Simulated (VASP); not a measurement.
Here is a VASP 6.6.1 calculation.

Contents of INCAR:

```
PREC     = Accurate       # precision mode
ENCUT    = 520            # plane-wave cutoff, eV
EDIFF    = 1E-6           # SCF threshold, eV
ISMEAR   = -1             # smearing method
SIGMA    = 0.01           # smearing width, eV
LREAL    = Auto         
LASPH    = True           # aspherical terms in the spheres
NELM     = 100            # most SCF steps
ALGO     = Fast           # electronic algorithm
ISIF     = 2              # what is computed and relaxed
LWAVE    = False          # write WAVECAR
LCHARG   = False          # write CHGCAR
GGA      = PE             # functional
NBANDS   = 132            # bands
NELECT   = 228.0
```

The input KPOINTS:

```
regular mesh
0
Gamma
  3 3 3
```

POSCAR

```
CdCu17P6
1.0
    6.9986000000      0.0000000000      0.0000000000
   -3.4993000000      6.0609653909      0.0000000000
    0.0000000000      0.0000000000      7.1357000000
Cu Cd P
17 1 6
Direct
    0.7638511099     -0.0122738156      0.5685253708
    0.6833028717      0.7093190057      0.0846574955
    0.0122738156      0.7761249255      0.5685253708
    0.2906809943     -0.0260161340      0.0846574955
    0.2238750745      0.2361488901      0.5685253708
    0.0260161340      0.3166971283      0.0846574955
    0.6447296461      0.0353257398      0.9183729452
    0.6228057718      0.5836142466      0.4338091857
   -0.0353257398      0.6094039063      0.9183729452
    0.4163857534      0.0391915252      0.4338091857
    0.3905960937      0.3552703539      0.9183729452
   -0.0391915252      0.3771942282      0.4338091857
    0.6666666667      0.3333333333      0.1797764537
    0.6666666667      0.3333333333      0.6779367473
    0.3333333333      0.6666666667      0.2511948771
    0.0000000000      0.0000000000      0.8657150023
    0.0000000000      0.0000000000      0.2873668688
    0.3333333333      0.6666666667      0.6547219523
    0.6682021609      0.0029736172      0.2444292592
    0.6885368813      0.6682415036      0.7607684431
   -0.0029736172      0.6652285437      0.2444292592
    0.3317584964      0.0202953777      0.7607684431
    0.3347714563      0.3317978391      0.2444292592
   -0.0202953777      0.3114631187      0.7607684431
```

Potentials or basis: VASP PAW PBE potentials, release 64 (Cu, Cd, P).

Run with:

```bash
$ cat potpaw_PBE.64/Cu/POTCAR potpaw_PBE.64/Cd/POTCAR potpaw_PBE.64/P/POTCAR > POTCAR
$ mpirun -np 1 vasp_std > vasp.out
```

(1) Predict the largest force.

(2) Predict the band gap on the k mesh.

Results:

(1) 0.038 eV/Å.

(2) none (metal or under the smearing width).

Caveat: the cell carries a net charge on a neutralising background, which shifts energy and pressure; the cell is charged against a uniform background, so pressure and absolute levels hang on convention.

Cost: the PBE single point behind this (24 atoms in its input) took 17 min of wall time on one MPI rank of Intel Xeon Platinum 8488C (Sapphire Rapids). The host was shared, so the time is rough.
